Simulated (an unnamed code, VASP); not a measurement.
# BiTeI in two plane-wave programs, part 2 of 2

Aim: how closely do two programs agree when they are given the same cell, functional and k mesh? The cell is taken from a series of runs on this material, whose earlier steps may have relaxed, scaled, displaced or heated it; both programs get it as it stands.

VASP 6.6.1 and the unnamed code.

So far. Step 2 (VASP: single point, HSE06, spin-orbit coupling): VASP adds spin-orbit coupling inside the spheres on scalar-relativistic partial waves, which describe the 6p1/2 states imperfectly, so such gaps can be off by a tenth of an eV or more.

## 3. The unnamed code: single point, HSE06, spin-orbit coupling

Level of this step: the unnamed code beside VASP: Kohn-Sham DFT, plane waves, HSE06, spin-orbit coupling (unnamed code).

The unnamed code runs on its fully relativistic PAW (standard-fr) files.

The same cell, functional, mesh and smearing now go to the unnamed code, which takes its cutoff from its data sets.

File input.yaml:

```yaml
crystal:
  lattice:
    - [4.3956872257, 2.887e-07, 0.0]
    - [-2.1978438628, 3.8067766602, 0.0]
    - [0.0, 0.0, 7.222718]
  atoms:
    - { symbol: Bi, position: [0.0, 0.0, 0.9220817062] }
    - { symbol: Te, position: [0.6666666667, 0.3333333333, 0.6891801568] }
    - { symbol: I, position: [0.3333333333, 0.6666666667, 0.208038137] }
kpoints:
  mp_grid: { grid: [6, 6, 4] }
hamiltonian:
  xc: hse06
  pseudopotentials: { kind: paw_fr }
scf:
  occupations: { method: gaussian, width: 0.01 }
  n_extra_bands: 5
output:
  eigenvalues: true
  eigenstates:
    kpoints:
      - [0.0, 0.0, -0.5]
      - [0.0, 0.057989618, -0.462974346]
      - [0.000330199, -0.01833887, -0.500001412]
      - [0.0, -7.45e-07, -0.465514062]
      - [-0.000330199, 0.01833887, -0.499998588]
      - [0.0, 7.45e-07, -0.534485938]
magnetization:
  noncollinear: true
  spin_orbit: true
```

Launch:

```sh
$ dft run input.yaml --threads 8 --pin off --max-ram 14336MiB --backend cpu --events-out ev --progress --plain --runs-dir out
```

Numbers of over 12 decimals in the logs are rounded to 6 here.

Log:

```text
scf.n_extra_bands = 5 over 48 filled bands (N_el = 48.0): the run solves 53 bands
Engine: dft, x86_64-unknown-linux-gnu
Pseudopotentials: kind: paw_fr
Pseudopotential: Bi, paw_fr, valence charge 15, recommended cutoff 420 eV (normal), Bi.paw#standard-fr
Pseudopotential: Te, paw_fr, valence charge 16, recommended cutoff 420 eV (normal), Te.paw#standard-fr
Pseudopotential: I, paw_fr, valence charge 17, recommended cutoff 420 eV (normal), I.paw#standard-fr
Functional definition: HSE06
  parameter a = 0.25
  parameter omega = 0.11/bohr
  exchange = pbe_x - a*pbe_x_sr(omega) + a*exact_x_sr(omega)
  correlation = pbe_c
non-collinear run that drives no moment, with spin-orbit: no starting moment large enough to seed its density (crystal.atoms[].spin), no starting occupations that ask for one, no magnetisation constraint and no magnetic field, so the semilocal B_xc is pinned to zero
Crystal: 3 atoms, lattice volume = 120.861 Å³
Basis set: ecut = 420 eV, 2347 PW (Γ)
Bands: 53, of which v1, the nominal top of the filled ones, is band 48 counted from 1 (47 counted from 0)
Symmetry: 6 space group operations + 6 with time reversal
Magnetic group: BNS 156.50 (UNI 1280), of the structure as read, at distance tolerance 4.9e-5 Å
k-points: 24 of 144 (time reversal used)
Projection manifold: j_resolved (fully-relativistic pseudo-atomic orbitals)
Non-local potential: Bi, projectors of the file, l = 0: 2, l = 1: 4, l = 2: 4, l = 3: 4
Non-local potential: Te, projectors of the file, l = 0: 2, l = 1: 4, l = 2: 4, l = 3: 4
Non-local potential: I, projectors of the file, l = 0: 2, l = 1: 4, l = 2: 4, l = 3: 4
PAW form: soft (Blöchl's): semilocal exchange-correlation on the pseudo side does not see the compensation charge
PAW frozen core: Bi, regenerated for the run's functional, and the local potential with it (the file was generated under x = pbe(κ = 0.804, μ = 0.219515), c = pbe(β = 0.066725))
PAW frozen core: Te, regenerated for the run's functional, and the local potential with it (the file was generated under x = pbe(κ = 0.804, μ = 0.219515), c = pbe(β = 0.066725))
PAW frozen core: I, regenerated for the run's functional, and the local potential with it (the file was generated under x = pbe(κ = 0.804, μ = 0.219515), c = pbe(β = 0.066725))
PAW one-centre angular grid: Bi, 590 points (default); XC on 160 Gauss nodes
PAW one-centre angular grid: Te, 590 points (default); XC on 96 Gauss nodes
PAW one-centre angular grid: I, 590 points (default); XC on 205 of its mesh's 2799 points in the sphere
Initial density: superposition of atomic densities (chi_scale 0.1, normalization cell, long waves kept (reshape's long-wave potential 0.22 eV rms))
Initial wavefunctions: pseudopotential atomic-orbital guess
Functional: x = pbe(κ = 0.804, μ = 0.219515), c = pbe(β = 0.066725), warm-up for x = pbe(κ = 0.804, μ = 0.219515) + 0.25 (exact − pbe) at short range (hse, ω = 0.207870 Å⁻¹), c = pbe(β = 0.066725); HSE06 as pw.x's `hse` composes it (authors' and Libxc's form: `xc: wpbeh`)
SCF iter   1: F=—  HF=-26940.052179 eV  |F-HF|=—  |Δ(HF+E_count)|=         —  Δρ=4.55e-2  dr2=1.44e1  dr2_m=0.00e0 (ungated)  ethr=1.00e-1  |M|=0.00e0 ∫|m|=0.00e0 μB  |m|>n=0.0e0 m-floor=0.0e0 τ_xc=0.0e0  β_m=0.30  ⟨swp⟩=3.8  Hψ=4165  notcnv=0
preconditioner: auto → none  [insulator: Δε(μ)=0.012 eV  Ē_g=7.262 eV  σ=0.010 eV  W_gap=0.59  n_scr=22 (ndim 8)  ℏωp=14.3 eV  f_vac=0.085  D(μ)=2.10/eV (n_scr^D=10)]
SCF iter   2: F=—  HF=-26938.869227 eV  |F-HF|=—  |Δ(HF+E_count)|=    1.18e0  Δρ=2.47e-2  dr2=3.83e0  dr2_m=0.00e0 (ungated)  ethr=3.00e-2  |M|=0.00e0 ∫|m|=0.00e0 μB  |m|>n=0.0e0 m-floor=0.0e0 τ_xc=0.0e0  β_m=0.25  ⟨swp⟩=4.8  Hψ=3154  notcnv=0  defer=2
iter 3 solved again at ethr=7.68e-4 eV; its pass at ethr=7.97e-3 eV (dr2=3.68e-1 eV) is discarded
SCF iter   3: F=—  HF=-26938.040433 eV  |F-HF|=—  |Δ(HF+E_count)|=   8.29e-1  Δρ=1.13e-2  dr2=3.66e-1  dr2_m=0.00e0 (ungated)  ethr=7.68e-4  |M|=0.00e0 ∫|m|=0.00e0 μB  |m|>n=0.0e0 m-floor=0.0e0 τ_xc=0.0e0  β_m=0.29  ⟨swp⟩=3.2  Hψ=5529  notcnv=0  defer=1
SCF iter   4: F=—  HF=-26937.979571 eV  |F-HF|=—  |Δ(HF+E_count)|=   6.09e-2  Δρ=7.62e-3  dr2=7.60e-2  dr2_m=0.00e0 (ungated)  ethr=7.63e-4  |M|=0.00e0 ∫|m|=0.00e0 μB  |m|>n=0.0e0 m-floor=0.0e0 τ_xc=0.0e0  β_m=0.51  ⟨swp⟩=4.5  Hψ=2971  notcnv=0
SCF iter   5: F=—  HF=-26938.001301 eV  |F-HF|=—  |Δ(HF+E_count)|=   2.17e-2  Δρ=4.14e-3  dr2=1.07e-1  dr2_m=0.00e0 (ungated)  ethr=1.58e-4  |M|=0.00e0 ∫|m|=0.00e0 μB  |m|>n=0.0e0 m-floor=0.0e0 τ_xc=0.0e0  β_m=0.48  ⟨swp⟩=5.8  Hψ=3471  notcnv=0  defer=6
SCF iter   6: F=—  HF=-26937.984704 eV  |F-HF|=—  |Δ(HF+E_count)|=   1.66e-2  Δρ=2.32e-3  dr2=3.65e-2  dr2_m=0.00e0 (ungated)  ethr=1.58e-4  |M|=0.00e0 ∫|m|=0.00e0 μB  |m|>n=0.0e0 m-floor=0.0e0 τ_xc=0.0e0  β_m=0.62  ⟨swp⟩=3.2  Hψ=2611  notcnv=0  defer=1
SCF iter   7: F=—  HF=-26937.978246 eV  |F-HF|=—  |Δ(HF+E_count)|=   6.46e-3  Δρ=8.80e-4  dr2=4.78e-3  dr2_m=0.00e0 (ungated)  ethr=7.61e-5  |M|=0.00e0 ∫|m|=0.00e0 μB  |m|>n=0.0e0 m-floor=0.0e0 τ_xc=0.0e0  β_m=0.59  ⟨swp⟩=4.0  Hψ=2883  notcnv=0
[...]
Functional: x = pbe(κ = 0.804, μ = 0.219515) + 0.25 (exact − pbe) at short range (hse, ω = 0.207870 Å⁻¹), c = pbe(β = 0.066725); HSE06 as pw.x's `hse` composes it (authors' and Libxc's form: `xc: wpbeh`)
Exchange kernel: α = 0.2500, screened, ω = 0.2079 Å⁻¹, Wigner–Seitz truncation, v(0) = 1046.8966 eV·Å³, q-mesh 6×6×4, nearest image of the exchange supercell L = 26.37 Å, pair-density grid 20×20×32, without the augmentation charges, whose exchange is taken in its separable form by FFT convolution over the k-point mesh (sized by the pseudopotential files, 27×27×50 at the most), smooth part of the exact exchange by density-matrix convolution
Frozen-core exchange: fock
SCF iter   1: F=—  HF=-26911.376869 eV  |F-HF|=—  |Δ(HF+E_count)|=         —  Δρ=3.51e-3  dr2=2.72e-2  dr2_m=0.00e0 (ungated)  ethr=5.37e-9  |M|=0.00e0 ∫|m|=0.00e0 μB  |m|>n=0.0e0 m-floor=0.0e0 τ_xc=0.0e0  β_m=0.30  ⟨swp⟩=12.0  Hψ=8370  notcnv=0
preconditioner: auto → none  [insulator: Δε(μ)=0.837 eV  Ē_g=8.504 eV  σ=0.010 eV  W_gap=1.00  n_scr=22 (ndim 8)  ℏωp=14.3 eV  f_vac=0.101  D(μ)=0.00/eV (n_scr^D=0)]
SCF iter   2: F=—  HF=-26911.370244 eV  |F-HF|=—  |Δ(HF+E_count)|=   6.62e-3  Δρ=1.53e-3  dr2=3.96e-3  dr2_m=0.00e0 (ungated)  ethr=5.37e-9  |M|=0.00e0 ∫|m|=0.00e0 μB  |m|>n=0.0e0 m-floor=0.0e0 τ_xc=0.0e0  β_m=0.53  ⟨swp⟩=7.0  Hψ=6635  notcnv=0
SCF iter   3: F=—  HF=-26911.377828 eV  |F-HF|=—  |Δ(HF+E_count)|=   7.58e-3  Δρ=6.30e-4  dr2=9.22e-4  dr2_m=0.00e0 (ungated)  ethr=5.37e-9  |M|=0.00e0 ∫|m|=0.00e0 μB  |m|>n=0.0e0 m-floor=0.0e0 τ_xc=0.0e0  β_m=0.53  ⟨swp⟩=7.3  Hψ=6480  notcnv=0
SCF iter   4: F=—  HF=-26911.377700 eV  |F-HF|=—  |Δ(HF+E_count)|=   1.29e-4  Δρ=1.64e-4  dr2=2.00e-4  dr2_m=0.00e0 (ungated)  ethr=5.37e-9  |M|=0.00e0 ∫|m|=0.00e0 μB  |m|>n=0.0e0 m-floor=0.0e0 τ_xc=0.0e0  β_m=0.56  ⟨swp⟩=5.5  Hψ=5259  notcnv=0
SCF iter   5: F=—  HF=-26911.377880 eV  |F-HF|=—  |Δ(HF+E_count)|=   1.80e-4  Δρ=1.28e-4  dr2=9.42e-5  dr2_m=0.00e0 (ungated)  ethr=5.37e-9  |M|=0.00e0 ∫|m|=0.00e0 μB  |m|>n=0.0e0 m-floor=0.0e0 τ_xc=0.0e0  β_m=0.56  ⟨swp⟩=5.1  Hψ=4882  notcnv=0
SCF iter   6: F=-26911.377856 eV  HF=-26911.377857 eV  |F-HF|=8.22e-7  |Δ(HF+E_count)|=   2.26e-5  Δρ=2.73e-5  dr2=3.46e-6  dr2_m=0.00e0 (ungated)  ethr=5.37e-9  |M|=0.00e0 ∫|m|=0.00e0 μB  |m|>n=0.0e0 m-floor=0.0e0 τ_xc=0.0e0  ⟨swp⟩=5.2  Hψ=4272  notcnv=0
SCF 2 stopped early in 6 iterations: F = -26911.377856 eV  dr2 = 3.46e-6
  greatest PAW one-centre occupation: 0.998 electrons in one spin orbital (limit 2), on the I atom at site 2 (counted from 0), in its partial waves of l = 2
hybrid outer 1: dexx = +9.134e-3 eV, tail = 7.21e-5 eV
Projection manifold: j_resolved (fully-relativistic pseudo-atomic orbitals)
Exchange kernel: α = 0.2500, screened, ω = 0.2079 Å⁻¹, Wigner–Seitz truncation, v(0) = 1046.8966 eV·Å³, q-mesh 6×6×4, nearest image of the exchange supercell L = 26.37 Å, pair-density grid 20×20×32, without the augmentation charges, whose exchange is taken in its separable form by FFT convolution over the k-point mesh (sized by the pseudopotential files, 27×27×50 at the most), smooth part of the exact exchange by density-matrix convolution
Frozen-core exchange: fock
SCF iter   1: F=—  HF=-26911.377629 eV  |F-HF|=—  |Δ(HF+E_count)|=         —  Δρ=3.65e-5  dr2=3.89e-6  dr2_m=0.00e0 (ungated)  ethr=7.51e-7  |M|=0.00e0 ∫|m|=0.00e0 μB  |m|>n=0.0e0 m-floor=0.0e0 τ_xc=0.0e0  β_m=0.30  ⟨swp⟩=4.8  Hψ=2681  notcnv=0
preconditioner: auto → none  [insulator: Δε(μ)=0.828 eV  Ē_g=8.479 eV  σ=0.010 eV  W_gap=1.00  n_scr=22 (ndim 8)  ℏωp=14.3 eV  f_vac=0.104  D(μ)=0.00/eV (n_scr^D=0)]
SCF iter   2: F=—  HF=-26911.377629 eV  |F-HF|=—  |Δ(HF+E_count)|=   2.19e-8  Δρ=2.11e-5  dr2=1.04e-6  dr2_m=0.00e0 (ungated)  ethr=7.79e-9  |M|=0.00e0 ∫|m|=0.00e0 μB  |m|>n=0.0e0 m-floor=0.0e0 τ_xc=0.0e0  β_m=0.53  ⟨swp⟩=4.2  Hψ=3405  notcnv=0
SCF iter   3: F=—  HF=-26911.377629 eV  |F-HF|=—  |Δ(HF+E_count)|=   2.26e-7  Δρ=6.78e-6  dr2=2.35e-7  dr2_m=0.00e0 (ungated)  ethr=1.85e-9  |M|=0.00e0 ∫|m|=0.00e0 μB  |m|>n=0.0e0 m-floor=0.0e0 τ_xc=0.0e0  β_m=0.51  ⟨swp⟩=3.0  Hψ=2809  notcnv=0
SCF iter   4: F=-26911.377630 eV  HF=-26911.377630 eV  |F-HF|=4.07e-8  |Δ(HF+E_count)|=   6.34e-7  Δρ=5.61e-6  dr2=6.20e-8  dr2_m=0.00e0 (ungated)  ethr=2.18e-10  |M|=0.00e0 ∫|m|=0.00e0 μB  |m|>n=0.0e0 m-floor=0.0e0 τ_xc=0.0e0  ⟨swp⟩=5.2  Hψ=3813  notcnv=0
SCF 3 converged in 4 iterations: F = -26911.377630 eV  dr2 = 6.20e-8
hybrid outer 2: dexx = +7.941e-7 eV, tail = 1.57e-7 eV, Δε = 3.62e-3 eV (about 3.17e-4 eV left of the loop's levels)
NSCF: frozen V_eff on 6 k-points
hybrid SCF converged: 2 outer / 10 inner (+10 warm-up), last move |dexx| = 7.94e-7 eV, tail = 1.57e-7 eV
Magnetization: |M| = 0.0000 μB,  M = (+0.0000, +0.0000, +0.0000) μB
Absolute magnetization: 0.0000 μB (∫|m|)
  site 0: m = (+0.0000, +0.0000, +0.0000) μB, |m| = 0.0000 μB  (R = 1.26 Å)
  site 1: m = (+0.0000, +0.0000, +0.0000) μB, |m| = 0.0000 μB  (R = 1.26 Å)
  site 2: m = (+0.0000, +0.0000, +0.0000) μB, |m| = 0.0000 μB  (R = 1.35 Å)
Free energy (F): -26911.377630 eV
Frozen-core exchange: fock
Harris-Foulkes:  -26911.377630 eV  (|F-HF|=4.07e-8)
Internal energy: -26911.377630 eV  (E = F + TS)
E sigma→0 (E₀):  -26911.377630 eV
Fermi energy:    6.280445 eV
--- Per-component energies (eV) ---
  E_band       = -911.718692
  E_kinetic    = 669.697932
  E_local      = -5370.145890  (includes V_loc(G=0)·N_el)
  E_nonlocal   = 161.565605
  E_hartree    = 2592.697417
  E_xc         = -325.497818
  E_vxc        = -302.231480  (∫ρ·V_xc dr)
  E_exx        = -130.033009  (= α·E_x^exact, valence–valence)
  E_paw        = -20112.668540  (= ΣΔE_a)
  E_vpaw       = -995.930343  (= ΣTr[D̂ρ^β])
  E_aug_tail   = -0.000563  (compensation charges beyond the density's cutoff)
  E_ewald      = -4396.625377
  E_core_change = -0.367386  (= ΣΔE_core)
  E_smearing   = -0.000000  (= −TS)
  E_closure    = -0.000000  (closes the sum)
  Σ components = -26911.377630   (vs F -26911.377630, Δ=-3.64e-12)
--- Band table (eV; the first three rows and the last of 24) ---
  k-point 0: bands = [... 44 lower, 5.3331, 5.3331, 5.3650, 5.3650, 6.8403, 6.8403, 8.6260, 8.6260, ... 1 higher]
  k-point 1: bands = [... 44 lower, 5.3944, 5.3951, 5.6330, 5.6330, 6.7672, 6.7672, 8.5056, 8.5056, ... 1 higher]
  k-point 2: bands = [... 44 lower, 5.4519, 5.4519, 5.8352, 5.8352, 6.6942, 6.6942, 8.3889, 8.3889, ... 1 higher]
  k-point 23: bands = [... 44 lower, 4.7165, 4.8309, 5.3521, 5.3544, 8.0129, 8.4336, 8.9848, 9.5678, ... 1 higher]
```

Run time: 7.1 min. Hardware: 8 threads of Intel Xeon at 2.70GHz, shared host; peak memory 11 GiB.

In the SCF lines HF is the Harris–Foulkes energy and dr2 the Hartree energy of the density residual, in eV; the loop may stop once dr2 is under the threshold and the program's other checks hold. Hψ counts applications of the Hamiltonian.

## 4. Comparison

Known differences besides the potentials themselves: spin-orbit coupling enters by fully relativistic files in the unnamed code and inside the spheres in VASP; exact exchange at q = 0 is treated differently, which shows on coarse meshes; VASP keeps PBE cores, the unnamed code makes them for the functional; the data sets hold 48 valence electrons in the unnamed code (on its fully relativistic PAW (standard-fr) files) and 28 in VASP; the cutoff is 420 eV in the unnamed code and 400 eV in VASP; VASP takes a coarser grid for exact exchange (PRECFOCK = Fast). Total energies have different zeros and are not compared.

The two programs side by side:

```csv
quantity,unnamed code,VASP,difference
gap on the k mesh (eV),0.828,0.979,-0.151
```

A gap on the mesh is an upper bound, since the band edges may lie between its points.

## 5. Summary of results

```yaml
difference_in_gap_on_the_k_mesh_single_point_hse06_spin_orbit_coupling: -0.15 eV
```

The difference in gap on the k mesh is -0.15 eV (single point, HSE06, spin-orbit coupling), beyond the 0.08 eV picked in this series as the mark of a large difference. The data sets hold unlike numbers of valence electrons (48 in the unnamed code and 28 in VASP), so part of the differences may come from the potentials. What causes the difference of the single point, HSE06, spin-orbit coupling pair stays open here. How closely two codes agree says nothing of how well the functional describes the real material.

[Lines on the potential files, build, host, timing and source positions are cut from VASP's logs without a mark.]

[Logs are printed without paths, hosts, clocks, repeated set-up lines and the standing remarks that a program may print on its own settings, such as how far it seeks lower states.]

[Hosts, paths, dates, database ids (printed as entryN), source tags and the programs' standing remarks are cut or masked in the printed files.]

[VASP runs that did not converge can be left out without a line of their own.]
